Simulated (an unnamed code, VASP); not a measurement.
## Cross-check of ZrSe2 between VASP and the unnamed code

One calculation is typed for both programs; each brings its own data sets. How far apart do they land? The cell is taken from a series of runs on this material, whose earlier steps may have relaxed, scaled, displaced or heated it; both programs get it as it stands.

Calculated with the unnamed code; plane waves, with VASP 6.6.1 beside it; LDA.

## Step 1: The starting structure

It takes space group P-3m1 (No. 164, trigonal). The conventional cell has a = 3.697 Å, b = 3.697 Å, c = 5.951 Å, α = 90.00°, β = 90.00°, γ = 120.00°. Nearest to Zr lie 6 Se at 2.66 Å. Se has 3 Zr at 2.66 Å nearest. Farther neighbours and most contacts between anions are not listed.

## Step 2: VASP: relaxation of cell and atoms, LDA

The relaxed volume is the usual yardstick between codes: in a stiff, nearly cubic crystal its relative difference is about their pressure difference at one cell divided by the bulk modulus.

Lines of VASP's logs that name or quote its potential files are left out.

INCAR reads:

```
SYSTEM = ZrSe2
PREC = Accurate
ENCUT = 500
EDIFF = 1E-07
NELM = 120
ISMEAR = 0
SIGMA = 0.1
LREAL = .FALSE.
ALGO = Normal
GGA = CA
NBANDS = 18
LASPH = .TRUE.
LORBIT = 11
LWAVE = .FALSE.
LCHARG = .FALSE.
ISIF = 3
IBRION = 2
NSW = 80
EDIFFG = -0.005
GGA_COMPAT = .FALSE.
NELMIN = 4
```

POSCAR reads:

```
ZrSe2
1.0
    3.6969220000      0.0000000000      0.0000000000
   -1.8484610000      3.2016280000      0.0000000000
    0.0000000000      0.0000000000      5.9505310000
Zr Se
1 2
Direct
    0.0000000000      0.0000000000      0.0000000000
    0.6666666146      0.3333332292      0.7342242230
    0.3333333854      0.6666667708      0.2657759450
```

KPOINTS reads:

```
Automatic mesh
0
Gamma
9 9 6
0 0 0
```

PAW data sets: Zr_sv and Se (LDA family, release 64).

On the command line:

```
$ mpirun -np 1 vasp_std
```

Numbers of over 12 decimals in the logs are rounded to 6 here.

What it wrote:

```text
[banner, memory and clock lines left out]
running    1 mpi-ranks, on    1 nodes
 distrk:  each k-point on    1 cores,    1 groups
 distr:  one band on    1 cores,    1 groups

 POSCAR found type information on POSCAR ZrSe
 POSCAR found :  2 types and       3 ions
 LDA part: xc-table for (Slater(with rela. corr.)+CA(PZ))
 , standard interpolation
 POSCAR, INCAR and KPOINTS ok, starting setup
 FFT: planning ... GRIDC
 FFT: planning ... GRID_SOFT
 FFT: planning ... GRID
 WAVECAR not read
 entering main loop
       N       E                     dE             d eps       ncg     rms          rms(c)
DAV:   1     0.160162822005E+03    0.16016E+03   -0.11510E+04  2232   0.118E+03
DAV:   2    -0.138153692618E+02   -0.17398E+03   -0.17076E+03  2920   0.280E+02
DAV:   3    -0.228965957808E+02   -0.90812E+01   -0.89982E+01  3506   0.574E+01
DAV:   4    -0.231237618355E+02   -0.22717E+00   -0.22684E+00  3174   0.772E+00
DAV:   5    -0.231279292528E+02   -0.41674E-02   -0.41665E-02  3230   0.883E-01    0.145E+01
DAV:   6    -0.217554368724E+02    0.13725E+01   -0.51706E+00  2558   0.123E+01    0.599E+00
DAV:   7    -0.216689548859E+02    0.86482E-01   -0.48072E-01  2576   0.382E+00    0.293E+00
DAV:   8    -0.216569441287E+02    0.12011E-01   -0.97359E-02  2950   0.173E+00    0.490E-01
DAV:   9    -0.216558283177E+02    0.11158E-02   -0.12628E-02  2560   0.824E-01    0.237E-01
DAV:  10    -0.216558197503E+02    0.85674E-05   -0.17768E-03  3240   0.258E-01    0.100E-01
DAV:  11    -0.216557632974E+02    0.56453E-04   -0.24930E-04  2620   0.856E-02    0.255E-02
DAV:  12    -0.216557638339E+02   -0.53655E-06   -0.12308E-05  3240   0.253E-02    0.604E-03
DAV:  13    -0.216557635832E+02    0.25075E-06   -0.17775E-06  2658   0.730E-03    0.299E-03
DAV:  14    -0.216557636066E+02   -0.23457E-07   -0.19152E-07  2084   0.288E-03
   1 F= -.21655764E+02 E0= -.21654582E+02  d E =-.216558E+02
[...]
2 F= -.21655722E+02 E0= -.21654539E+02  d E =0.414296E-04
[...]
3 F= -.21655911E+02 E0= -.21654728E+02  d E =-.147276E-03
[...]
4 F= -.21655938E+02 E0= -.21654741E+02  d E =-.275229E-04
[...]
5 F= -.21655956E+02 E0= -.21654735E+02  d E =-.455878E-04
 curvature:  -1.31 expect dE=-0.156E-04 dE for cont linesearch -0.910E-08
 trial: gam= 0.30948 g(F)=  0.187E-05 g(S)=  0.997E-05 ort =-0.529E-06 (trialstep = 0.121E+01)
 search vector abs. value=  0.154E-04
 bond charge predicted
       N       E                     dE             d eps       ncg     rms          rms(c)
DAV:   1    -0.216560057635E+02   -0.49297E-04   -0.20863E-03  2244   0.330E-01    0.410E-02
DAV:   2    -0.216559765206E+02    0.29243E-04   -0.18868E-04  2410   0.982E-02    0.179E-02
DAV:   3    -0.216559697318E+02    0.67888E-05   -0.15037E-05  3086   0.206E-02    0.845E-03
DAV:   4    -0.216559683780E+02    0.13538E-05   -0.70210E-06  3326   0.164E-02    0.588E-03
DAV:   5    -0.216559685483E+02   -0.17037E-06   -0.38162E-07  2568   0.428E-03    0.276E-03
DAV:   6    -0.216559685990E+02   -0.50660E-07   -0.34493E-07  2804   0.304E-03
   6 F= -.21655969E+02 E0= -.21654747E+02  d E =-.121283E-04
 trial-energy change:   -0.000012  1 .order   -0.000012   -0.000014   -0.000011
 step:   4.7980(harm=  4.7980)  dis= 0.00216  next Energy=   -21.655984 (dE=-0.280E-04)
 reached required accuracy - stopping structural energy minimisation
```

OUTCAR, selected parts (step 2):

```text
ion  position               nearest neighbor table
   1  0.000  0.000  0.000-   2 2.66   2 2.66   2 2.66   3 2.66   3 2.66   3 2.66
   2  0.667  0.333  0.734-   1 2.66   1 2.66   1 2.66
   3  0.333  0.667  0.266-   1 2.66   1 2.66   1 2.66

  LATTYP: Found a hexagonal cell.
 ALAT       =     3.6969220000
 C/A-ratio  =     1.6095906270

 Subroutine GETGRP returns: Found 12 space group operations
 (whereof 12 operations were pure point group operations)

The static configuration has the point symmetry D_3d.

 Found     62 irreducible k-points:

   k-points           NKPTS =     62   k-points in BZ     NKDIM =     62   number of bands    NBANDS=     18

   dimension x,y,z NGX =    28 NGY =   28 NGZ =   48
   dimension x,y,z NGXF=    56 NGYF=   56 NGZF=   96

   ENCUT  =  500.0 eV  36.75 Ry    6.06 a.u.   6.74  6.74 10.85*2*pi/ulx,y,z

   NELECT =      24.0000    total number of electrons

 k-points in reciprocal lattice and weights: Automatic mesh
   0.00000000  0.00000000  0.00000000       0.002
   0.11111111 -0.00000000  0.00000000       0.012
   0.22222222 -0.00000000  0.00000000       0.012
   0.33333333 -0.00000000  0.00000000       0.012
   0.44444444 -0.00000000  0.00000000       0.012
   0.11111111  0.11111111  0.00000000       0.012
   0.22222222  0.11111111  0.00000000       0.025
   0.33333333  0.11111111  0.00000000       0.025
   0.44444444  0.11111111  0.00000000       0.012
[...]
0.33333333  0.22222222  0.50000000       0.025
   0.33333333  0.33333333  0.50000000       0.004

 average (electrostatic) potential at core
       1 -78.7064       2 -58.6741       3 -58.6741

 E-fermi :   5.2785

 k-point     1 :       0.0000    0.0000    0.0000
  band No.  band energies     occupation
    ...
      7      -0.0426      2.00000
      8       2.5004      2.00000
      9       2.5004      2.00000
     10       5.2682      1.11606
     11       5.2682      1.11604
     12       5.3894      0.11688
     13       6.2292      0.00000
     14       6.2292      0.00000
     15       6.4871      0.00000
     16       9.3713      0.00000
    ...

 k-point     2 :       0.1111   -0.0000    0.0000
  band No.  band energies     occupation
    ...
      8       2.3109      2.00000
      9       2.5670      2.00000
     10       4.2036      2.00000
     11       4.7815      2.00000
     12       5.2527      1.28460
     13       6.2307      0.00000
     14       6.6982      0.00000
     15       6.7617      0.00000
     16       9.1080      0.00000
     17       9.3943      0.00000
    ...

 k-point     3 :       0.2222   -0.0000    0.0000
  band No.  band energies     occupation
    ...
      8       1.9714      2.00000
      9       2.6425      2.00000
     10       2.7005      2.00000
     11       4.1758      2.00000
     12       4.5956      2.00000
     13       5.9479      0.00000
     14       7.2230      0.00000
     15       7.2444      0.00000
     16       9.5340      0.00000
     17       9.6520      0.00000
    ...

  Total        0.0084849      0.0084849     -0.0140552      0.0000000      0.0000000      0.0000000
  in kB        0.1929886      0.1929886     -0.3196833      0.0000000      0.0000000      0.0000000
  external PRESSURE =       0.0220979 kB  Pullay stress =       0.0000000 kB

  energy-cutoff  :      500.00
  volume of cell :       70.44
      direct lattice vectors                 reciprocal lattice vectors
     3.695723949 -0.000000000 -0.000000000     0.270582980  0.156221174 -0.000000000
    -1.847861975  3.200590458  0.000000000     0.000000000  0.312442349 -0.000000000
    -0.000000000  0.000000000  5.955209094    -0.000000000 -0.000000000  0.167920216

 POSITION                                       TOTAL-FORCE (eV/Angst)
 -----------------------------------------------------------------------------------
      0.00000     -0.00000      0.00000         0.000000      0.000000      0.000000
      1.84786      1.06686      4.36892         0.000000     -0.000000     -0.004480
      0.00000      2.13373      1.58629        -0.000000      0.000000      0.004480
 -----------------------------------------------------------------------------------
    total drift:                                0.000000     -0.000000     -0.000341

  FREE ENERGIE OF THE ION-ELECTRON SYSTEM (eV)
  ---------------------------------------------------
  free  energy   TOTEN  =       -21.6559685990 eV

  energy  without entropy=      -21.6535245346  energy(sigma->0) =      -21.65474657

 reached required accuracy - stopping structural energy minimisation

 total charge
# of ion       s       p       d       tot
------------------------------------------
    1        2.176   6.013   1.545   9.734
    2        1.469   2.399   0.034   3.901
    3        1.469   2.399   0.034   3.901
--------------------------------------------------
tot          5.114  10.810   1.612  17.536

[... 3 further parts left out ...]
```

## Step 3: unnamed code: relaxation of cell and atoms, LDA

The unnamed code runs on its default PAW (the set named soft_2) files.

The same cell, functional (in two slightly different forms), mesh and smearing now go to the unnamed code, which takes its cutoff from its data sets.

input.yaml reads:

```yaml
crystal:
  lattice:
    - [3.6969215144, 0.0, 0.0]
    - [-1.8484607572, 3.2016279473, 0.0]
    - [0.0, 0.0, 5.950531184]
  atoms:
    - { symbol: Zr, position: [0.0, 0.0, 0.0] }
    - { symbol: Se, position: [0.6666666667, 0.3333333333, 0.734224121] }
    - { symbol: Se, position: [0.3333333333, 0.6666666667, 0.265775879] }
kpoints:
  mp_grid: { grid: [9, 9, 6] }
hamiltonian:
  xc: lda
scf:
  occupations: { method: gaussian, width: 0.1 }
output:
  forces: true
  stress: true
  eigenvalues: true
relax:
  adjacent_minimum: "off"
  f_tol: 0.003
  max_steps: 80
  cell: { stress_tol: 0.03 }
```

On the command line:

```
$ dft run input.yaml --threads 4 --pin off --max-ram 8192MiB --backend cpu --events-out ev --progress --plain --runs-dir out
```

What it wrote:

```text
Engine: dft, x86_64-unknown-linux-gnu
Pseudopotentials: kind: paw
Pseudopotential: Zr, paw, valence charge 12, recommended cutoff 420 eV (normal), Zr.paw
Pseudopotential: Se, paw, valence charge 16, recommended cutoff 420 eV (normal), Se.paw
Functional definition: SPW92
  exchange = slater_x
  correlation = pw_c
Crystal: 3 atoms, lattice volume = 70.431 Å³
Basis set: ecut = 420 eV, 1387 PW (Γ)
Bands: 27, of which v1, the nominal top of the filled ones, is band 22 counted from 1 (21 counted from 0)
Symmetry: 12 space group operations
Space group: P-3m1 (ITA 164), of the structure as read, at distance tolerance 4.1e-5 Å
k-points: 62 of 486
Non-local potential: Zr, projectors of the file, l = 0: 3, l = 1: 2, l = 2: 2, l = 3: 2
Non-local potential: Se, projectors of the file, l = 0: 2, l = 1: 2, l = 2: 3, l = 3: 1
PAW form: soft (Blöchl's): semilocal exchange-correlation on the pseudo side does not see the compensation charge
PAW frozen core: Zr, regenerated for the run's functional, and the local potential with it (the file was generated under x = pbe(κ = 0.804, μ = 0.219515), c = pbe(β = 0.066725))
PAW frozen core: Se, regenerated for the run's functional, and the local potential with it (the file was generated under x = pbe(κ = 0.804, μ = 0.219515), c = pbe(β = 0.066725))
PAW one-centre angular grid: Zr, 590 points (default); XC on 64 Gauss nodes
PAW one-centre angular grid: Se, 590 points (default); XC on 64 Gauss nodes
Initial density: superposition of atomic densities (neutral atoms: chi_scale 0, normalization atom), corrected by the library's trained network
Initial wavefunctions: pseudopotential atomic-orbital guess
Functional: x = slater, c = lda
SCF iter   1: F=—  HF=-14848.035895 eV  |F-HF|=—  |Δ(HF+E_count)|=         —  Δρ=4.62e-3  dr2=5.64e-3  ethr=1.77e-3  ⟨swp⟩=5.2  Hψ=6501  notcnv=0
preconditioner: auto → LDOS  [metal: Δε(μ)=0.054 eV  Ē_g=8.148 eV  σ=0.100 eV  W_gap=0.30  n_scr=22 (ndim 8)  ℏωp=17.7 eV  f_vac=0.025  D(μ)=0.44/eV (n_scr^D=2)  β→1.0]
SCF iter   2: F=—  HF=-14848.035249 eV  |F-HF|=—  |Δ(HF+E_count)|=   6.46e-4  Δρ=1.20e-3  dr2=2.48e-3  ethr=1.28e-5  ⟨swp⟩=2.1  Hψ=3510  notcnv=0
SCF iter   3: F=—  HF=-14848.034969 eV  |F-HF|=—  |Δ(HF+E_count)|=   2.79e-4  Δρ=8.32e-4  dr2=1.89e-3  ethr=5.65e-6  ⟨swp⟩=3.0  Hψ=2946  notcnv=0  defer=8
SCF iter   4: F=—  HF=-14848.034663 eV  |F-HF|=—  |Δ(HF+E_count)|=   3.07e-4  Δρ=2.07e-4  dr2=7.36e-5  ethr=4.29e-6  ⟨swp⟩=2.0  Hψ=1948  notcnv=0  defer=7
SCF iter   5: F=—  HF=-14848.034645 eV  |F-HF|=—  |Δ(HF+E_count)|=   1.79e-5  Δρ=5.79e-5  dr2=6.25e-6  ethr=1.67e-7  ⟨swp⟩=2.9  Hψ=3001  notcnv=0  defer=5
SCF iter   6: F=—  HF=-14848.034644 eV  |F-HF|=—  |Δ(HF+E_count)|=   1.22e-6  Δρ=9.54e-6  dr2=1.43e-7  ethr=1.42e-8  ⟨swp⟩=2.0  Hψ=1890  notcnv=0  defer=5
SCF iter   7: F=-14848.034644 eV  HF=-14848.034644 eV  |F-HF|=6.77e-10  |Δ(HF+E_count)|=   2.45e-8  Δρ=7.10e-7  dr2=8.09e-10  ethr=2.27e-10  ⟨swp⟩=6.4  Hψ=6266  notcnv=0
SCF 1 converged in 7 iterations: F = -14848.034644 eV  dr2 = 8.09e-10
  greatest PAW one-centre occupation: 1.000 electrons in one spin orbital (limit 2), on the Se atom at site 2 (counted from 0), in its partial waves of l = 2
relax step   1: F+E_penalty+E_count = -14848.03464364 eV  Δ(F+E_penalty+E_count) = +0.000e0 eV  max|allowed force component| = 7.991e-3 eV/Å  Δτ_max = 0.0000 Å  P = -0.050 GPa  Ω = 70.431 Å³  (7 SCF iters, dr2 threshold 1.00e-7 eV, accepted)
[...]
relax step   2: F+E_penalty+E_count = -14848.03460241 eV  Δ(F+E_penalty+E_count) = +4.123e-5 eV  max|allowed force component| = 2.791e-2 eV/Å  Δτ_max = 0.0081 Å  P = -0.006 GPa  Ω = 70.079 Å³  energy of the carried Pulay correction = +6.720e-5 eV  (6 SCF iters, dr2 threshold 1.64e-8 eV, rejected (line search))
[...]
relax step   3: F+E_penalty+E_count = -14848.03472182 eV  Δ(F+E_penalty+E_count) = -7.818e-5 eV  max|allowed force component| = 8.695e-4 eV/Å  Δτ_max = 0.0026 Å  P = +0.006 GPa  Ω = 70.285 Å³  energy of the carried Pulay correction = +2.797e-5 eV  (8 SCF iters, accepted)
[...]
relax step   4: F+E_penalty+E_count = -14848.03468568 eV  Δ(F+E_penalty+E_count) = +3.614e-5 eV  max|allowed force component| = 8.745e-4 eV/Å  Δτ_max = 0.0000 Å  P = +0.005 GPa  Ω = 70.285 Å³  stress off target by 6.75e-3 GPa  SCF on the basis re-selected at this cell (its energy is not comparable with the rows above)  (5 SCF iters)
basis re-selected at this cell: Δ(F+E_penalty+E_count) = +3.614e-5 eV, ΔP = -0.000 GPa vs the last step (what re-selecting the basis moved, of the pressure what is left beyond the Pulay correction that the steps carried, after the strain that the cell walked since its last selection, with what the two solves' SCF thresholds leave and, on support functions, any second-order correction that the steps lacked; it is no m [...]
SCF converged after 5 iterations
Free energy (F): -14848.034686 eV
Harris-Foulkes:  -14848.034686 eV  (|F-HF|=3.64e-12)
Internal energy: -14848.032311 eV  (E = F + TS)
E sigma→0 (E₀):  -14848.033498 eV
Entropy (-TS):   -0.002375 eV (-0.792 meV/atom)
Fermi energy:    9.981350 eV
--- Per-component energies (eV) ---
  E_band       = -853.796149
  E_kinetic    = 574.373828
  E_local      = -5512.714993  (includes V_loc(G=0)·N_el)
  E_nonlocal   = -1096.417846
  E_hartree    = 2612.947304
  E_xc         = -369.729880
  E_vxc        = -390.236853  (∫ρ·V_xc dr)
  E_paw        = -6501.961560  (= ΣΔE_a)
  E_vpaw       = 345.306271  (= ΣTr[D̂ρ^β])
  E_aug_tail   = -0.001187  (compensation charges beyond the density's cutoff)
  E_ewald      = -4559.333102
  E_core_change = 4.805125  (= ΣΔE_core)
  E_smearing   = -0.002375  (= −TS)
  E_closure    = -0.000000  (closes the sum)
  Σ components = -14848.034686   (vs F -14848.034686, Δ=0.00e0)
--- Forces (eV/Å), atoms counted from 1 ---
  atom   1  Zr     0.00000000     0.00000000     0.00000000
  atom   2  Se     0.00000000     0.00000000    -0.00087447
  atom   3  Se     0.00000000    -0.00000000     0.00087447
  max |Σ_I F_I| component: 0.00e0 eV/Å
--- Stress (GPa, compression-positive) ---
        0.006745       0.000000       0.000000
       -0.000000       0.006745       0.000000
        0.000000       0.000000       0.002898
  P = ⅓ Tr σ = 0.0055 GPa (0.055 kbar)
--- Band table (eV; the first three rows and the last of 62) ---
  k-point 0: bands = [... 18 lower, 7.1943, 9.9655, 9.9655, 10.0890, 10.9365, 10.9365, 11.1988, 14.0852, ... 1 higher]
  k-point 1: bands = [... 18 lower, 7.2154, 9.3377, 9.8858, 9.8858, 10.9249, 10.9249, 11.5131, 14.2402, ... 1 higher]
  k-point 2: bands = [... 18 lower, 7.2599, 8.1245, 9.7336, 9.7336, 10.9006, 10.9006, 11.7256, 14.5653, ... 1 higher]
  k-point 61: bands = [... 18 lower, 6.4425, 7.0890, 7.7638, 7.7638, 11.8125, 11.9436, 11.9436, 15.1672, ... 1 higher]
--- Relaxed structure (3 steps of the walk, 2 accepted, 1 SCFs on fresh bases) ---
  F+E_penalty+E_count = -14848.03468568 eV   max|allowed force component| = 8.745e-4 eV/Å   (the final SCF, on the basis selected at the relaxed cell)
  cell:  # Å, volume = 70.2846 Å³
    - [3.693751, 0, 0.0]
    - [-1.846876, 3.198882, 0]
    - [0.0, 0, 5.948316]
  atoms:
    - { symbol: Zr, position: [0, 0, 0] }
    - { symbol: Se, position: [0.666667, 0.333333, 0.733781] }
    - { symbol: Se, position: [0.333333, 0.666667, 0.266219] }
```

The job ended after 10 s (4 threads of Intel Xeon at 2.70GHz, shared host; peak memory 0.49 GiB).

## Step 4: Comparison

Known differences besides the potentials themselves: the two LDA forms differ slightly; the data sets hold 44 valence electrons in the unnamed code (on its default PAW (the set named soft_2) files) and 24 in VASP; the cutoff is 420 eV in the unnamed code and 500 eV in VASP; VASP's log shows a relativistic correction to its local exchange, the unnamed code's none; the unnamed code adds a Pulay correction to the stress that steers its cell, VASP none. Total energies have different zeros and are not compared.

The two programs side by side:

```tsv
quantity	unnamed code	VASP	difference
volume (Å³)	70.28	70.44	-0.22 %
edge a after relaxation, in the typed setting (Å)	3.694	3.696	-0.05 %
edge c after relaxation, in the typed setting (Å)	5.948	5.955	-0.12 %
```

## Step 5: What came out

- difference in volume (relaxation of cell and atoms, LDA): -0.22 %

In words: The difference in volume is -0.22 % (relaxation of cell and atoms, LDA), within the 1.2 % picked in this series as the mark of a large difference, as far as the stopping tolerances let one tell. The data sets hold unlike numbers of valence electrons (44 in the unnamed code and 24 in VASP), so part of the differences may come from the potentials. Such differences can come from data sets, numerical settings and the points named under the comparisons, not from the functional's error against experiment.

[Lines on the potential files, build, host, timing and source positions are cut from VASP's logs without a mark.]

[Logs are printed without paths, hosts, clocks, repeated set-up lines and the standing remarks that a program may print on its own settings, such as how far it seeks lower states.]

[Hosts, paths, dates, database ids (printed as entryN), source tags and the programs' standing remarks are cut or masked in the printed files.]

[VASP runs that did not converge can be left out without a line of their own.]
